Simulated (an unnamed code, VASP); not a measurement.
# Ba2SnS4 (P2_1/c): VASP beside the unnamed code, part 2 of 2

Wanted: the spread between two codes on one cell, functional and k mesh. The structure shown is the start of the unnamed-code relaxation below; VASP solves that cell, so the two are compared at the walk's first step.

VASP 6.6.1 and the unnamed code.

So far: Set-up; the unnamed code: relaxation, r2SCAN.

## (3) VASP: single point, r2SCAN, start cell

Level of this step: r2SCAN; plane waves and PAW (Ba_sv, Sn_d, S) (VASP).

The same cell, functional, mesh and smearing now go to VASP, with its own data sets.

Lines of VASP's logs that name or quote its potential files are left out.

The input, INCAR:

```
SYSTEM = Ba2SnS4
PREC = Accurate
ENCUT = 440
EDIFF = 1E-06
NELM = 120
ISMEAR = -1
SIGMA = 0.01
LREAL = .FALSE.
ALGO = Normal
METAGGA = R2SCAN
LASPH = .TRUE.
NBANDS = 136
LORBIT = 11
LWAVE = .FALSE.
LCHARG = .FALSE.
ISIF = 2
GGA_COMPAT = .FALSE.
EFERMI = MIDGAP
LMIXTAU = .TRUE.
KPAR = 4
```

The input, POSCAR:

```
Ba2SnS4
1.0
    8.5868030000      0.0000000000      0.0000000000
    0.0000000000      8.6502400000      0.0000000000
   -4.6972060000      0.0000000000     11.1798720000
Ba Sn S
8 4 16
Direct
    0.0412501638      0.8073327156      0.3500661948
    0.9587498362      0.3073327156      0.1499338051
    0.9587498362      0.1926672844      0.6499338052
    0.0412501638      0.6926672844      0.8500661948
    0.4252676332      0.8765966898      0.1649746974
    0.5747323668      0.3765966898      0.3350253026
    0.5747323668      0.1234033102      0.8350253026
    0.4252676332      0.6234033102      0.6649746974
    0.7001253433      0.8118011755      0.5094940264
    0.2998746567      0.3118011755      0.9905059736
    0.2998746567      0.1881988245      0.4905059736
    0.7001253433      0.6881988245      0.0094940264
    0.2468126941      0.9854141330      0.6075347732
    0.7531873059      0.4854141330      0.8924652268
    0.7531873059      0.0145858670      0.3924652268
    0.2468126941      0.5145858670      0.1075347732
    0.7302972270      0.8979133238      0.7042883407
    0.2697027730      0.3979133238      0.7957116593
    0.2697027730      0.1020866762      0.2957116593
    0.7302972270      0.6020866762      0.2042883407
    0.9115614028      0.8816820111      0.0540068795
    0.0884385972      0.3816820111      0.4459931205
    0.0884385972      0.1183179889      0.9459931205
    0.9115614028      0.6183179889      0.5540068795
    0.4289334877      0.8064416421      0.9025545418
    0.5710665123      0.3064416421      0.5974454582
    0.5710665123      0.1935583579      0.0974454582
    0.4289334877      0.6935583579      0.4025545418
```

The input, KPOINTS:

```
Automatic mesh
0
Gamma
4 3 3
0 0 0
```

PAW data sets: Ba_sv, Sn_d and S (PBE family, release 64).

The run is started by

```bash
> mpirun -np 4 vasp_std
```

Numbers of over 12 decimals in the logs are rounded to 6 here.

The log of the run:

```text
[banner, memory and clock lines left out]
running    4 mpi-ranks, on    1 nodes
 distrk:  each k-point on    1 cores,    4 groups
 distr:  one band on    1 cores,    1 groups

 POSCAR found type information on POSCAR BaSnS
 POSCAR found :  3 types and      28 ions
|                                                                             |
|               ----> ADVICE to this user running VASP <----                  |
|                                                                             |
|     You have a (more or less) 'large supercell' and for larger cells it     |
|     might be more efficient to use real-space projection operators.         |
|     Therefore, try LREAL= Auto in the INCAR file.                           |
|     Mind: For very accurate calculation, you might also keep the            |
|     reciprocal projection scheme (i.e. LREAL=.FALSE.).                      |
|                                                                             |

|                                                                             |
|               ----> ADVICE to this user running VASP <----                  |
|                                                                             |
|     You enforced a specific xc type in the INCAR file but a different       |
|     [... a line on the potential file left out ...]
|     I HOPE YOU KNOW WHAT YOU ARE DOING!                                     |
|                                                                             |

 LDA part: xc-table for (None), standard interpolation
 POSCAR, INCAR and KPOINTS ok, starting setup
 FFT: planning ... GRIDC
 FFT: planning ... GRID_SOFT
 FFT: planning ... GRID
 WAVECAR not read
 entering main loop
       N       E                     dE             d eps       ncg     rms          rms(c)
DAV:   1     0.180944274086E+04    0.18094E+04   -0.92079E+04  3808   0.153E+03
DAV:   2    -0.178534621532E+03   -0.19880E+04   -0.19230E+04  4376   0.370E+02
DAV:   3    -0.512840869880E+03   -0.33431E+03   -0.32506E+03  4408   0.172E+02
DAV:   4    -0.537018008225E+03   -0.24177E+02   -0.23986E+02  5040   0.466E+01
DAV:   5    -0.538453155580E+03   -0.14351E+01   -0.14325E+01  6056   0.999E+00    0.231E+01
DAV:   6    -0.514401568080E+03    0.24052E+02   -0.24587E+01  5384   0.202E+01    0.186E+01
DAV:   7    -0.483427427490E+03    0.30974E+02   -0.10804E+01  4376   0.953E+00    0.731E+00
DAV:   8    -0.489659329037E+03   -0.62319E+01   -0.76542E+00  4144   0.917E+00    0.239E+00
DAV:   9    -0.483262730150E+03    0.63966E+01   -0.44405E+00  4048   0.768E+00    0.304E+00
DAV:  10    -0.483365242661E+03   -0.10251E+00   -0.25485E-01  4480   0.201E+00    0.242E+00
DAV:  11    -0.484641713109E+03   -0.12765E+01   -0.82157E-01  4032   0.290E+00    0.125E+00
DAV:  12    -0.484879322330E+03   -0.23761E+00   -0.56033E-02  4304   0.888E-01    0.513E-01
DAV:  13    -0.485029783909E+03   -0.15046E+00   -0.52336E-02  4056   0.959E-01    0.426E-01
DAV:  14    -0.485037601486E+03   -0.78176E-02   -0.66085E-03  4848   0.284E-01    0.260E-01
DAV:  15    -0.485038153574E+03   -0.55209E-03   -0.39580E-03  4104   0.239E-01    0.184E-01
DAV:  16    -0.485038123061E+03    0.30513E-04   -0.15529E-03  4384   0.135E-01    0.121E-01
DAV:  17    -0.485039726816E+03   -0.16038E-02   -0.67134E-04  4072   0.998E-02    0.428E-02
DAV:  18    -0.485040735061E+03   -0.10082E-02   -0.48584E-04  4144   0.893E-02    0.204E-02
DAV:  19    -0.485040745981E+03   -0.10920E-04   -0.33945E-05  4704   0.178E-02    0.180E-02
DAV:  20    -0.485040688754E+03    0.57228E-04   -0.23041E-05  3888   0.213E-02    0.177E-02
DAV:  21    -0.485040767117E+03   -0.78363E-04   -0.38532E-05  3808   0.257E-02    0.854E-03
DAV:  22    -0.485040767404E+03   -0.28736E-06   -0.27991E-06  3088   0.672E-03
   1 F= -.48504077E+03 E0= -.48504077E+03  d E =0.000000E+00
```

Parts of OUTCAR (step 3):

```text
ion  position               nearest neighbor table
   1  0.041  0.807  0.350-  20 3.12  15 3.25  28 3.29  13 3.31  21 3.38  19 3.43  24 3.49  11 3.97
                             9 4.09  12 4.16   8 4.27   5 4.69
   2  0.959  0.307  0.150-  19 3.12  16 3.25  27 3.29  14 3.31  22 3.38  20 3.43  23 3.49  12 3.97
                            10 4.09  11 4.16   7 4.27   6 4.69
   3  0.959  0.193  0.650-  18 3.12  13 3.25  26 3.29  15 3.31  23 3.38  17 3.43  22 3.49   9 3.97
                            11 4.09  10 4.16   6 4.27   7 4.69
   4  0.041  0.693  0.850-  17 3.12  14 3.25  25 3.29  16 3.31  24 3.38  18 3.43  21 3.49  10 3.97
                            12 4.09   9 4.16   5 4.27   8 4.69
   5  0.425  0.877  0.165-  19 3.12  27 3.25  25 3.25  28 3.28  15 3.31  20 3.43  16 3.44  23 3.72
                            12 3.90   9 3.96  10 4.25   4 4.27   1 4.69   6 4.75   6 4.75
   6  0.575  0.377  0.335-  20 3.12  28 3.25  26 3.25  27 3.28  16 3.31  19 3.43  15 3.44  24 3.72
                            11 3.90  10 3.96   9 4.25   3 4.27   2 4.69   5 4.75   5 4.75
   7  0.575  0.123  0.835-  17 3.12  25 3.25  27 3.25  26 3.28  13 3.31  18 3.43  14 3.44  21 3.72
                            10 3.90  11 3.96  12 4.25   2 4.27   3 4.69   8 4.75   8 4.75
   8  0.425  0.623  0.665-  18 3.12  26 3.25  28 3.25  25 3.28  14 3.31  17 3.43  13 3.44  22 3.72
                             9 3.90  12 3.96  11 4.25   1 4.27   4 4.69   7 4.75   7 4.75
   9  0.700  0.812  0.509-  24 2.37  17 2.39  15 2.41  28 2.41   8 3.90   5 3.96   3 3.97   1 4.09
                             4 4.16   6 4.25
  10  0.300  0.312  0.991-  23 2.37  18 2.39  16 2.41  27 2.41   7 3.90   6 3.96   4 3.97   2 4.09
                             3 4.16   5 4.25
  11  0.300  0.188  0.491-  22 2.37  19 2.39  13 2.41  26 2.41   6 3.90   7 3.96   1 3.97   3 4.09
                             2 4.16   8 4.25
  12  0.700  0.688  0.009-  21 2.37  20 2.39  14 2.41  25 2.41   5 3.90   8 3.96   2 3.97   4 4.09
                             1 4.16   7 4.25
  13  0.247  0.985  0.608-  11 2.41   3 3.25   7 3.31   1 3.31   8 3.44
  14  0.753  0.485  0.892-  12 2.41   4 3.25   8 3.31   2 3.31   7 3.44
  15  0.753  0.015  0.392-   9 2.41   1 3.25   5 3.31   3 3.31   6 3.44
  16  0.247  0.515  0.108-  10 2.41   2 3.25   6 3.31   4 3.31   5 3.44
  17  0.730  0.898  0.704-   9 2.39   7 3.12   4 3.12   8 3.43   3 3.43
  18  0.270  0.398  0.796-  10 2.39   8 3.12   3 3.12   7 3.43   4 3.43
  19  0.270  0.102  0.296-  11 2.39   5 3.12   2 3.12   6 3.43   1 3.43
  20  0.730  0.602  0.204-  12 2.39   6 3.12   1 3.12   5 3.43   2 3.43
  21  0.912  0.882  0.054-  12 2.37   1 3.38   4 3.49   7 3.72
  22  0.088  0.382  0.446-  11 2.37   2 3.38   3 3.49   8 3.72
  23  0.088  0.118  0.946-  10 2.37   3 3.38   2 3.49   5 3.72
  24  0.912  0.618  0.554-   9 2.37   4 3.38   1 3.49   6 3.72
  25  0.429  0.806  0.903-  12 2.41   7 3.25   5 3.25   8 3.28   4 3.29
  26  0.571  0.306  0.597-  11 2.41   8 3.25   6 3.25   7 3.28   3 3.29
  27  0.571  0.194  0.097-  10 2.41   5 3.25   7 3.25   6 3.28   2 3.29
  28  0.429  0.694  0.403-   9 2.41   6 3.25   8 3.25   5 3.28   1 3.29

  LATTYP: Found a simple monoclinic cell.
 ALAT       =     8.5868030000
 B/A-ratio  =     1.0073877321
 C/A-ratio  =     1.3785300725
 COS(beta)  =    -0.3285919068

 Subroutine GETGRP returns: Found  4 space group operations
 (whereof  2 operations were pure point group operations)

The static configuration has the point symmetry S_2 .
 The point group associated with its full space group is C_2h.

 Found     14 irreducible k-points:

   k-points           NKPTS =     14   k-points in BZ     NKDIM =     14   number of bands    NBANDS=    136

   dimension x,y,z NGX =    60 NGY =   60 NGZ =   84
   dimension x,y,z NGXF=   120 NGYF=  120 NGZF=  168

   ENCUT  =  440.0 eV  32.34 Ry    5.69 a.u.  14.69 14.79 20.74*2*pi/ulx,y,z

   NELECT =     232.0000    total number of electrons

 k-points in reciprocal lattice and weights: Automatic mesh
   0.00000000  0.00000000  0.00000000       0.028
   0.25000000  0.00000000  0.00000000       0.056
   0.50000000  0.00000000  0.00000000       0.028
   0.00000000  0.33333333  0.00000000       0.056
   0.25000000  0.33333333  0.00000000       0.111
   0.50000000  0.33333333  0.00000000       0.056
   0.00000000  0.00000000  0.33333333       0.056
   0.25000000  0.00000000  0.33333333       0.056
   0.50000000  0.00000000  0.33333333       0.056
[...]
0.50000000  0.33333333  0.33333333       0.111
  -0.25000000  0.33333333  0.33333333       0.111

 average (electrostatic) potential at core
       1 -41.6159       2 -41.6159       3 -41.6159       4 -41.6159       5 -41.5244
       6 -41.5244       7 -41.5244       8 -41.5244       9-109.5412      10-109.5412
      11-109.5412      12-109.5412      13 -90.5529      14 -90.5529      15 -90.5529
      16 -90.5529      17 -90.4770      18 -90.4770      19 -90.4770      20 -90.4770
      21 -90.2756      22 -90.2756      23 -90.2756      24 -90.2756      25 -90.5233
      26 -90.5233      27 -90.5233      28 -90.5233

 E-fermi :   3.5163

 k-point     1 :       0.0000    0.0000    0.0000
  band No.  band energies     occupation
    ...
    112       1.7482      2.00000
    113       1.7772      2.00000
    114       2.0279      2.00000
    115       2.2041      2.00000
    116       2.2833      2.00000
    117       4.7494      0.00000
    118       5.1393      0.00000
    119       5.4952      0.00000
    120       5.6532      0.00000
    121       6.0405      0.00000
    ...

 k-point     2 :       0.2500    0.0000    0.0000
  band No.  band energies     occupation
    ...
    112       1.7708      2.00000
    113       1.8385      2.00000
    114       1.8636      2.00000
    115       2.1105      2.00000
    116       2.2312      2.00000
    117       5.0254      0.00000
    118       5.1891      0.00000
    119       5.5708      0.00000
    120       5.6497      0.00000
    121       5.9352      0.00000
    ...

 k-point     3 :       0.5000    0.0000    0.0000
  band No.  band energies     occupation
    ...
    112       1.7293      2.00000
    113       1.8142      2.00000
    114       1.8376      2.00000
    115       2.0174      2.00000
    116       2.1936      2.00000
    117       5.2044      0.00000
    118       5.3544      0.00000
    119       5.5510      0.00000
    120       5.7035      0.00000
    121       5.9353      0.00000
    ...

  Total       -0.1902825     -0.1562613     -0.2006124      0.0000000      0.0000000     -0.1196164
  in kB       -0.3671242     -0.3014849     -0.3870542      0.0000000      0.0000000     -0.2307836
  external PRESSURE =      -0.3518878 kB  Pullay stress =       0.0000000 kB

  energy-cutoff  :      440.00
  volume of cell :      830.42
      direct lattice vectors                 reciprocal lattice vectors
     8.586803000  0.000000000  0.000000000     0.116457778  0.000000000  0.048929556
     0.000000000  8.650240000  0.000000000     0.000000000  0.115603729  0.000000000
    -4.697206000  0.000000000 11.179872000     0.000000000  0.000000000  0.089446462

 POSITION                                       TOTAL-FORCE (eV/Angst)
 -----------------------------------------------------------------------------------
     -1.29013      6.98362      3.91370        -0.000725     -0.009182      0.005197
      7.52833      2.65850      1.67624         0.000725     -0.009182     -0.005197
      5.17972      1.66662      7.26618         0.000725      0.009182     -0.005197
     -3.63873      5.99174      9.50363        -0.000725      0.009182      0.005197
      2.87677      7.58277      1.84440         0.001136      0.008420     -0.003575
      3.36143      3.25765      3.74554        -0.001136      0.008420      0.003575
      1.01283      1.06747      9.33548        -0.001136     -0.008420      0.003575
      0.52817      5.39259      7.43433         0.001136     -0.008420     -0.003575
      3.61864      7.02228      5.69608         0.005382     -0.005838     -0.008582
     -2.07765      2.69716     11.07373        -0.005382     -0.005838      0.008582
      0.27096      1.62796      5.48379        -0.005382      0.005838      0.008582
      5.96724      5.95308      0.10614         0.005382      0.005838     -0.008582
     -0.73438      8.52407      6.79216        -0.001980     -0.003100     -0.002383
      2.27538      4.19895      9.97765         0.001980     -0.003100      0.002383
      4.62398      0.12617      4.38771         0.001980      0.003100      0.002383
      1.61422      4.45129      1.20222        -0.001980      0.003100     -0.002383
      2.96273      7.76717      7.87385         0.000673      0.003872      0.004287
     -1.42174      3.44205      8.89595        -0.000673      0.003872     -0.004287
      0.92687      0.88307      3.30602        -0.000673     -0.003872     -0.004287
      5.31133      5.20819      2.28392         0.000673     -0.003872      0.004287
      7.57372      7.62676      0.60379        -0.006335     -0.004205      0.001416
     -1.33552      3.30164      4.98615         0.006335     -0.004205     -0.001416
     -3.68412      1.02348     10.57608         0.006335      0.004205     -0.001416
      5.22511      5.34860      6.19373        -0.006335      0.004205      0.001416
     -0.55632      6.97591     10.09044        -0.001326     -0.008062      0.009521
      2.09731      2.65079      6.67936         0.001326     -0.008062     -0.009521
      4.44591      1.67433      1.08943         0.001326      0.008062     -0.009521
      1.79229      5.99945      4.50051        -0.001326      0.008062      0.009521
 -----------------------------------------------------------------------------------
    total drift:                               -0.000000      0.000000      0.000001

  FREE ENERGIE OF THE ION-ELECTRON SYSTEM (eV)
  ---------------------------------------------------
  free  energy   TOTEN  =      -485.0407674044 eV

  energy  without entropy=     -485.0407674044  energy(sigma->0) =     -485.04076740

 total charge
# of ion       s       p       d       tot
------------------------------------------
    1        2.011   5.625   0.214   7.850
    2        2.011   5.625   0.214   7.850
    3        2.011   5.625   0.214   7.850
    4        2.011   5.625   0.214   7.850
    5        2.010   5.626   0.220   7.857
    6        2.010   5.626   0.220   7.857
    7        2.010   5.626   0.220   7.857
    8        2.010   5.626   0.220   7.857
    9        1.024   1.217  10.149  12.389
   10        1.024   1.217  10.149  12.389
   11        1.024   1.217  10.149  12.389
   12        1.024   1.217  10.149  12.389
   13        1.324   2.422   0.000   3.746
   14        1.324   2.422   0.000   3.746
   15        1.324   2.422   0.000   3.746
   16        1.324   2.422   0.000   3.746
   17        1.322   2.446   0.000   3.769
   18        1.322   2.446   0.000   3.769
   19        1.322   2.446   0.000   3.769
   20        1.322   2.446   0.000   3.769
   21        1.334   2.389   0.000   3.723
   22        1.334   2.389   0.000   3.723
   23        1.334   2.389   0.000   3.723
   24        1.334   2.389   0.000   3.723
   25        1.322   2.437   0.000   3.760
   26        1.322   2.437   0.000   3.760
   27        1.322   2.437   0.000   3.760
   28        1.322   2.437   0.000   3.760
--------------------------------------------------
tot         41.389  88.652  42.330 172.371

[... 3 further parts left out ...]
```

Harder data sets than Ba_sv exist (the GW ones), and pressures, volumes and forces can shift noticeably with them.

## (4) Side by side

Known differences besides the potentials themselves: VASP keeps PBE cores, the unnamed code makes them for the functional; the cutoff is 500 eV in the unnamed code and 440 eV in VASP. Total energies have different zeros and are not compared.

The largest component of a force difference here is 56 meV/Å.

## (5) Results

```yaml
r_m_s_force_difference_single_point_r2scan_start_cell: 17 meV/Å
```

The r.m.s. force difference is 17 meV/Å (single point, r2SCAN, start cell), beyond the 12 meV/Å picked in this series as the mark of a large difference. What causes the difference of the single point, r2SCAN, start cell pair stays open here. How closely two codes agree says nothing of how well the functional describes the real material.

[Lines on the potential files, build, host, timing and source positions are cut from VASP's logs without a mark.]

[Logs are printed without paths, hosts, clocks, repeated set-up lines and the standing remarks that a program may print on its own settings, such as how far it seeks lower states.]

[Hosts, paths, dates, database ids (printed as entryN), source tags and the programs' standing remarks are cut or masked in the printed files.]

[VASP runs that did not converge can be left out without a line of their own.]
